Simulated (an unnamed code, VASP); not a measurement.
# Ga36N37 (start site: N_i (6-fold void)): VASP beside the unnamed code

Aim: how closely do two programs agree when they are given the same cell, functional and k mesh? Of the first pair: The structure shown is the start of the unnamed-code relaxation below; VASP solves that cell, so the two are compared at the walk's first step.

Calculated with the unnamed code; plane waves, with VASP 6.6.1 beside it; r2SCAN.

### 1. The starting structure

The cell holds 73 atoms: 36 Ga and 37 N. Cell: a = 9.550 Å, b = 9.550 Å, c = 10.368 Å, α = 90.0°, β = 90.0°, γ = 120.0°. It derives from GaN (GaN (P6_3mc)). Nearest the centre at fractional (0.667, 0.667, 0.094): N73 at 0.05 Å, N70 at 2.03 Å, N66 at 2.05 Å, Ga20 at 2.08 Å, N54 at 2.10 Å, Ga36 at 2.11 Å, Ga32 at 2.12 Å, Ga33 at 2.40 Å. The cell carries charge −3.

Structure file:

```cif
data_structure
_symmetry_space_group_name_H-M 'P 1'
_symmetry_Int_Tables_number 1
_cell_length_a 9.5498
_cell_length_b 9.5498
_cell_length_c 10.3677
_cell_angle_alpha 90.000
_cell_angle_beta 90.000
_cell_angle_gamma 120.000
_cell_volume 818.84
loop_
_atom_site_label
_atom_site_type_symbol
_atom_site_fract_x
_atom_site_fract_y
_atom_site_fract_z
_atom_site_occupancy
Ga1 Ga 0.21677 0.10725 0.24769 1
Ga2 Ga 0.10863 0.22333 0.50339 1
Ga3 Ga 0.22212 0.11124 0.75436 1
Ga4 Ga 0.11712 0.22502 0.00013 1
Ga5 Ga 0.22746 0.44653 0.24721 1
Ga6 Ga 0.11089 0.56043 0.50088 1
Ga7 Ga 0.22128 0.44738 0.74597 1
Ga8 Ga 0.11422 0.55935 0.00312 1
Ga9 Ga 0.22733 0.77759 0.24885 1
Ga10 Ga 0.11567 0.89355 0.50185 1
Ga11 Ga 0.21763 0.77892 0.74993 1
Ga12 Ga 0.10739 0.88642 0.00331 1
Ga13 Ga 0.55283 0.10544 0.24789 1
Ga14 Ga 0.44475 0.22393 0.49500 1
Ga15 Ga 0.55225 0.10761 0.74588 1
Ga16 Ga 0.44488 0.21728 0.00042 1
Ga17 Ga 0.55340 0.44291 0.24509 1
Ga18 Ga 0.44886 0.55427 0.49934 1
Ga19 Ga 0.55750 0.45028 0.75031 1
Ga20 Ga 0.44142 0.55487 0.00370 1
Ga21 Ga 0.55295 0.77626 0.25387 1
Ga22 Ga 0.44612 0.88932 0.49490 1
Ga23 Ga 0.55182 0.77505 0.75330 1
Ga24 Ga 0.44373 0.89186 0.99588 1
Ga25 Ga 0.89272 0.10918 0.25078 1
Ga26 Ga 0.77718 0.22659 0.49751 1
Ga27 Ga 0.88954 0.11644 0.75080 1
Ga28 Ga 0.78141 0.22792 0.99810 1
Ga29 Ga 0.88464 0.44569 0.24798 1
Ga30 Ga 0.78154 0.56055 0.49712 1
Ga31 Ga 0.89107 0.44641 0.75398 1
Ga32 Ga 0.78054 0.55499 0.99560 1
Ga33 Ga 0.88490 0.77481 0.24605 1
Ga34 Ga 0.77841 0.89440 0.49944 1
Ga35 Ga 0.88702 0.78134 0.74771 1
Ga36 Ga 0.78333 0.89355 0.00051 1
N37 N 0.22461 0.11100 0.44224 1
N38 N 0.10758 0.22103 0.19185 1
N39 N 0.21879 0.11233 0.94081 1
N40 N 0.11539 0.22345 0.69119 1
N41 N 0.22206 0.44956 0.43800 1
N42 N 0.10703 0.55439 0.18442 1
N43 N 0.22568 0.44968 0.94023 1
N44 N 0.11401 0.55935 0.68434 1
N45 N 0.22467 0.77771 0.43375 1
N46 N 0.11113 0.88363 0.18780 1
N47 N 0.22187 0.77735 0.93309 1
N48 N 0.11048 0.89343 0.68974 1
N49 N 0.55623 0.11160 0.43317 1
N50 N 0.44622 0.22792 0.18915 1
N51 N 0.55817 0.11717 0.93811 1
N52 N 0.44253 0.22599 0.68675 1
N53 N 0.55023 0.44411 0.43858 1
N54 N 0.44385 0.55136 0.19107 1
N55 N 0.55586 0.44218 0.94226 1
N56 N 0.43853 0.55245 0.68694 1
N57 N 0.55003 0.77481 0.43597 1
N58 N 0.44348 0.89053 0.19233 1
N59 N 0.55597 0.78062 0.93377 1
N60 N 0.44209 0.89234 0.68907 1
N61 N 0.89415 0.11644 0.43790 1
N62 N 0.77770 0.21716 0.18654 1
N63 N 0.88309 0.10918 0.93888 1
N64 N 0.77664 0.22635 0.69003 1
N65 N 0.89149 0.44557 0.44234 1
N66 N 0.77444 0.55451 0.18403 1
N67 N 0.89263 0.44931 0.93541 1
N68 N 0.78277 0.55777 0.68530 1
N69 N 0.88715 0.78098 0.43520 1
N70 N 0.77578 0.88327 0.18635 1
N71 N 0.88813 0.77457 0.93396 1
N72 N 0.78236 0.88847 0.68984 1
N73 N 0.66171 0.66708 0.09327 1
```

### 2. The unnamed code: relaxation, r2SCAN

The unnamed code runs on its PAW soft_1 files.

The two programs are compared at the cell with which this relaxation starts, whose forces are those of its first step.

input.yaml reads:

```yaml
crystal:
  lattice:
    - [3.18327261, 0.0, 0.0]
    - [-1.5916363, 2.75679494, 0.0]
    - [0.0, 0.0, 5.18383173]
  atoms:
    - { symbol: Ga, position: [0.666667, 0.333333, 0.499106] }
    - { symbol: Ga, position: [0.333333, 0.666667, 0.999106] }
    - { symbol: "N", position: [0.666667, 0.333333, 0.875894] }
    - { symbol: "N", position: [0.333333, 0.666667, 0.375894] }
  supercell: [3, 3, 2]
  defects:
    - { interstitial: { symbol: "N", position: [0.666667, 0.666667, 0.09375] } }
total_charge: -3
basis:
  ecutwfc: 500
  xc_grid: 2
hamiltonian:
  xc: r2scan
  pseudopotentials: { kind: paw, paw: { folder: soft_1 } }
kpoints:
  mp_grid: { grid: [1, 1, 1], shift: [0.25, 0.25, 0.25] }
magnetization:
  spin_polarized: true
  initial_magnetization: 2
  spin_locking: { lock_magnetization: hard }
scf:
  occupations: { method: fixed }
  max_iter: 100
output:
  forces: true
  charged_corrections:
    epsilon: [5.83, 5.83, 6.02]
    static_epsilon: [10.1, 10.1, 11.19]
    defect_position: [0.666667, 0.666667, 0.09375]
relax:
  f_tol: 0.02
  max_steps: 60
  random_displacement: { amplitude: 0.05, seed: 3862 }
checkpoint:
  write: "../qm3_M2.relax.run"
  compress: false
  write_wavefunctions: true
  write_every: 100000
```

Started as:

```
> dft run input.yaml --threads 32 --pin off --max-ram 84787MiB --backend cuda --events-out ev --progress --plain --runs-dir out --max-vram 78GiB
```

Numbers of over 12 decimals in the logs are rounded to 6 here.

The program printed:

```text
Warning: This run holds its total moment fixed (magnetization.spin_locking.lock_magnetization: hard) and mixes its density by anderson or broyden (scf.mixing.algorithm, typed or taken by auto). Slabs with a fixed moment have converged under broyden above another state at the same moment, at the default mixing steps and at smaller ones, and under scf.lower_state_search: standard, light or off a state that such a mixer
Engine: dft, aarch64-unknown-linux-gnu
Pseudopotentials: kind: paw
Pseudopotential: Ga, paw, valence charge 13, recommended cutoff 500 eV (meta_gga), soft_1/Ga.paw
Pseudopotential: N, paw, valence charge 5, recommended cutoff 500 eV (meta_gga), soft_1/N.paw
Functional definition: r2SCAN
  parameter k0 = 0.174
  parameter k1 = 0.065
  parameter a1 = 4.9479
  exchange = r2scan_x(k0 = k0, k1 = k1, a1 = a1)
  correlation = r2scan_c
[...]
Crystal: 73 atoms, lattice volume = 818.845 Å³
Basis set: ecut = 500 eV, 20899 PW (Γ), exchange–correlation on 144×144×160 points (8 copies of the dense FFT grid, shifted against one another)
Bands: 402, of which v1, the nominal top of the filled ones, is band 328 counted from 1 (327 counted from 0)
Symmetry: 1 space group operations
k-points: 1
Non-local potential: Ga, projectors of the file, l = 0: 2, l = 1: 2, l = 2: 3, l = 3: 1
Non-local potential: N, projectors of the file, l = 0: 2, l = 1: 2, l = 2: 1
PAW form: soft (Blöchl's): semilocal exchange-correlation on the pseudo side does not see the compensation charge
PAW frozen core: Ga, regenerated for the run's functional (the file was generated under x = pbe(κ = 0.804, μ = 0.219515), c = pbe(β = 0.066725))
PAW frozen core: N, regenerated for the run's functional (the file was generated under x = pbe(κ = 0.804, μ = 0.219515), c = pbe(β = 0.066725))
PAW one-centre angular grid: Ga, 590 points (default); XC on 160 Gauss nodes
PAW one-centre angular grid: N, 302 points (default); XC on 160 Gauss nodes
Initial density: superposition of atomic densities (chi_scale 0.1, normalization cell, long waves kept (reshape's long-wave potential 0.24 eV rms))
Starting moments: Σ|m| = 2 μB on 73 of 73 sites
Initial wavefunctions: pseudopotential atomic-orbital guess
[...]
Functional: x = r2scan, c = r2scan; τ floored in thin density (d = 2e-4 eV/Å³)
SCF iter   1: F=—  HF=-150699.060663 eV  |Δ(HF+E_count)|=         —  Δρ=5.37e-2 (↑5.17e-2 ↓5.37e-2)  dr2=8.19e1  dr2_τ=2.72e0  dr2_m=4.41e-1  M=2.000 μB ∫|m|=2.026 μB  Hψ=2143
preconditioner: auto → Resta (q_TF=auto, 2.629 Å⁻¹)  ε∞=4.6  [insulator: Δε(μ)=0.286 eV  Ē_g=17.444 eV  n_scr=236 (ndim 8)  ℏωp=33.2 eV  f_vac=0.000  ε∞_Penn≈4.6]
spin=Collinear: Resta preconditioning applied to the charge; magnetization (m = ρ↑ − ρ↓) channel mixes plain (no charge-response kernel on spin).
SCF iter   2: F=—  HF=-150688.104400 eV  |Δ(HF+E_count)|=    1.10e1  Δρ=3.36e-2 (↑3.36e-2 ↓3.29e-2)  dr2=2.86e1  dr2_τ=1.28e-1  dr2_m=1.53e-2  M=2.000 μB ∫|m|=2.132 μB  Hψ=1325  κ⁻¹=1.0e0(r=1)
[...]
SCF iter  12: F=-150687.550606 eV  HF=-150687.550591 eV  |Δ(HF+E_count)|=   4.13e-5  Δρ=2.12e-5 (↑2.12e-5 ↓2.03e-5)  dr2=5.29e-6  dr2_τ=6.19e-8  dr2_m=7.72e-8  M=2.000 μB ∫|m|=2.212 μB  Hψ=2124
SCF 1 converged in 12 iterations: F = -150687.550606 eV  dr2 = 5.29e-6
  greatest PAW one-centre occupation: 0.995 electrons in one spin orbital (limit 2), on the Ga atom at site 61 (counted from 0), in its partial waves of l = 2
relax step   1: F+E_penalty+E_count = -150687.55060569 eV  Δ(F+E_penalty+E_count) = +0.000e0 eV  max|allowed force component| = 4.000e0 eV/Å  Δτ_max = 0.0000 Å  (12 SCF iters, dr2 threshold 1.00e-5 eV, accepted)
[... from here on, the SCF cycles and remarks between the steps are left out ...]
relax step   2: F+E_penalty+E_count = -150691.53837152 eV  Δ(F+E_penalty+E_count) = -3.988e0 eV  max|allowed force component| = 2.281e0 eV/Å  Δτ_max = 0.1858 Å  (8 SCF iters, dr2 threshold 1.00e-4 eV, accepted)
relax step   3: F+E_penalty+E_count = -150692.50198866 eV  Δ(F+E_penalty+E_count) = -9.636e-1 eV  max|allowed force component| = 1.066e0 eV/Å  Δτ_max = 0.2000 Å  (8 SCF iters, dr2 threshold 1.00e-4 eV, accepted)
relax step   4: F+E_penalty+E_count = -150692.76282256 eV  Δ(F+E_penalty+E_count) = -2.608e-1 eV  max|allowed force component| = 4.529e-1 eV/Å  Δτ_max = 0.0854 Å  (7 SCF iters, dr2 threshold 1.00e-4 eV, accepted)
relax step   5: F+E_penalty+E_count = -150692.78892225 eV  Δ(F+E_penalty+E_count) = -2.610e-2 eV  max|allowed force component| = 8.225e-1 eV/Å  Δτ_max = 0.2000 Å  (8 SCF iters, dr2 threshold 3.70e-5 eV, accepted)
relax step   6: F+E_penalty+E_count = -150692.85967560 eV  Δ(F+E_penalty+E_count) = -7.075e-2 eV  max|allowed force component| = 4.264e-1 eV/Å  Δτ_max = 0.1077 Å  (7 SCF iters, dr2 threshold 1.00e-4 eV, accepted)
relax step   7: F+E_penalty+E_count = -150692.87759144 eV  Δ(F+E_penalty+E_count) = -1.792e-2 eV  max|allowed force component| = 5.753e-2 eV/Å  Δτ_max = 0.0723 Å  (7 SCF iters, dr2 threshold 4.89e-5 eV, accepted)
relax step   8: F+E_penalty+E_count = -150692.87910527 eV  Δ(F+E_penalty+E_count) = -1.514e-3 eV  max|allowed force component| = 3.024e-2 eV/Å  Δτ_max = 0.0141 Å  (9 SCF iters, accepted)
relax step   9: F+E_penalty+E_count = -150692.87933985 eV  Δ(F+E_penalty+E_count) = -2.346e-4 eV  max|allowed force component| = 1.742e-2 eV/Å  Δτ_max = 0.0108 Å  (9 SCF iters, accepted)
[...]
iter 1 solved again at ethr=7.52e-12 eV; its pass at ethr=3.10e-3 eV (dr2=4.93e-8 eV) is discarded
SCF iter   1: F=—  HF=-150692.879340 eV  |Δ(HF+E_count)|=         —  Δρ=1.96e-6 (↑1.72e-6 ↓1.96e-6)  dr2=4.87e-8  dr2_τ=5.02e-10  dr2_m=6.41e-10  M=2.000 μB ∫|m|=2.208 μB  Hψ=2892
[...]
SCF iter   2: F=-150692.879340 eV  HF=-150692.879340 eV  |Δ(HF+E_count)|=   4.92e-8  Δρ=1.57e-6 (↑1.42e-6 ↓1.57e-6)  dr2=3.18e-8  dr2_τ=3.03e-10  dr2_m=1.99e-10  M=2.000 μB ∫|m|=2.208 μB  Hψ=1582
SCF 10 converged in 2 iterations: F = -150692.879340 eV  dr2 = 3.18e-8
[...]
NSCF: frozen V_eff on 1 k-points
the band table was solved once a step of the walk had ended and its energy, with any forces and stress, was formed, with the checks that follow a solve (2870 applications of the Hamiltonian). They found nothing against the state; the energy, forces and stress were not computed again (output.eigenvalues in the input reference)
SCF converged after 2 iterations
Stability not checked: this state was not tested for a lower state beside it, because the mixer in use, unlike msr1, does not test its closes by its own steps (another_mixer; see scf.mixing.algorithm and scf.lower_state_search)
Magnetization: 2.0000 μB (329.0000 up, 327.0000 down)
Absolute magnetization: 2.1825 μB (∫|ρ↑−ρ↓|, with the PAW one-centre terms)
Spin contamination: 0.0070 ħ² per cell (⟨S²⟩ above its minimum at these occupations)
Per-site moments (μB) at R_I (Å): [(0.00246577, 0.798677), (0.00262853, 0.794920), (0.017179, 0.801498), (0.023152, 0.797081), (0.00266225, 0.801406), (0.00266302, 0.803427), (0.022345, 0.798178), (0.016560, 0.801296), (0.00381162, 0.763848093
Free energy (F): -150692.879340 eV
Harris-Foulkes:  -150692.879340 eV  (|F-HF|=5.17e-8)
Internal energy: -150692.879340 eV  (E = F + TS)
E sigma→0 (E₀):  -150692.879340 eV
Fermi energy:    12.960938 (↑ 13.386857, ↓ 11.105908) eV
--- Per-component energies (eV) ---
  E_band       = -435.620571
  E_kinetic    = 8852.805464
  E_local      = -51008.821115  (includes V_loc(G=0)·N_el)
  E_nonlocal   = -1866.271167
  E_hartree    = 32388.612905
  E_xc         = -4269.185152
  E_vxc        = -5180.438720  (∫ρ·V_xc dr)
  E_paw        = -77220.553510  (= ΣΔE_a)
  E_vpaw       = -16292.883467  (= ΣTr[D̂ρ^β])
  E_aug_tail   = 0.001015  (compensation charges beyond the density's cutoff)
  E_vtau       = 282.761014  (kinetic-family band-sum trace: ∫τ·v_τ [+ j·A + Jᵃ·Aᵃ] dr)
  E_ewald      = -57544.863530
  E_core_change = -24.604250  (= ΣΔE_core)
  E_smearing   = -0.000000  (= −TS)
  E_closure    = -0.000000  (closes the sum)
  E_deformation_potential = -54.681699  (in the stress; not in F)
  Σ components = -150692.879340   (vs F -150692.879340, Δ=0.00e0)
--- Forces (eV/Å), atoms counted from 1 ---
  atom   1  Ga     0.00135971    -0.00229828     0.00318277
  atom   2  Ga    -0.00074282    -0.00071212     0.00046531
  atom   3  N      0.00101910     0.00032983     0.00376685
  atom   4  N     -0.00673695     0.00566557     0.00141298
  atom   5  Ga    -0.00085528    -0.00155737     0.00296760
  atom   6  Ga    -0.00601832     0.00014838    -0.00585836
  [... 67 more lines of this table ...]
  max |Σ_I F_I| component: 3.11e-3 eV/Å
--- Charged-cell corrections in eV (Makov–Payne, q = -3.000 e, ε = [10.100, 10.100, 11.190]) ---
  F (periodic)     = -150692.879340  (uncorrected; the corrections below are reported, never added to it)
  E_corr1          = +1.888893  (monopole, q²α_M/2ε̄L, of the cell on which ε is isotropic)
  F Makov-Payne    = -150690.990447  (F + E_corr1; no measured alignment; for a localised charge, not one spread in a band: unchecked)
  no potential alignment in this run, which stands beside a crystal: run the host's input off dft write-host-input, and read the two finished runs by dft place-levels (neither reads a slab, a wire or a sheet, whose cell leaves a vacuum)
--- Band table (eV) ---
  k-point 0 ↑: bands = ["-7.1625", "-6.9550", "-6.9438", "-6.8384", "-6.6884", "-6.6732", "-6.5387", "-6.5177", "-6.5004", "-6.4402", "-6.4303", "-6.4146", "-6.4013", "-6.3662", "-6.3568", "-6.3336", 
  k-point 0 ↓: bands = ["-7.1143", "-6.9210", "-6.8580", "-6.7960", "-6.6481", "-6.5838", "-6.5087", "-6.4901", "-6.4756", "-6.4100", "-6.3970", "-6.3901", "-6.3575", "-6.3433", "-6.3350", "-6.3117", 
--- Relaxed structure (9 steps of the walk, 9 accepted, 0 SCFs on fresh bases) ---
  F+E_penalty+E_count = -150692.87933985 eV   max|allowed force component| = 1.742e-2 eV/Å
  atoms:
    - { symbol: Ga, position: [0.222003, 0.112365, 0.247162] }
    - { symbol: Ga, position: [0.111332, 0.222684, 0.504754] }
    - { symbol: N, position: [0.221593, 0.112787, 0.435791] }
    - { symbol: N, position: [0.110567, 0.223591, 0.189473] }
    - { symbol: Ga, position: [0.222981, 0.111240, 0.749865] }
    - { symbol: Ga, position: [0.110671, 0.223406, 1.000624] }
  [... 67 more lines of this table ...]
```

The job ended after 11 s (1 × NVIDIA GB200 (shared by up to 2 runs) with 32 threads of Arm Neoverse V2, shared host; peak memory 2.4 GiB).

Reading the cycles: dr2 is the Hartree energy of the density residual (eV), the measure of convergence; HF is the Harris–Foulkes estimate of the energy, which meets the free energy F at convergence.

(Part 1 of 2 ends here.)

[Lines on the potential files, build, host, timing and source positions are cut from VASP's logs without a mark.]

[Logs are printed without paths, hosts, clocks, repeated set-up lines and the standing remarks that a program may print on its own settings, such as how far it seeks lower states.]

[Hosts, paths, dates, database ids (printed as entryN), source tags and the programs' standing remarks are cut or masked in the printed files.]

[VASP runs that did not converge can be left out without a line of their own.]
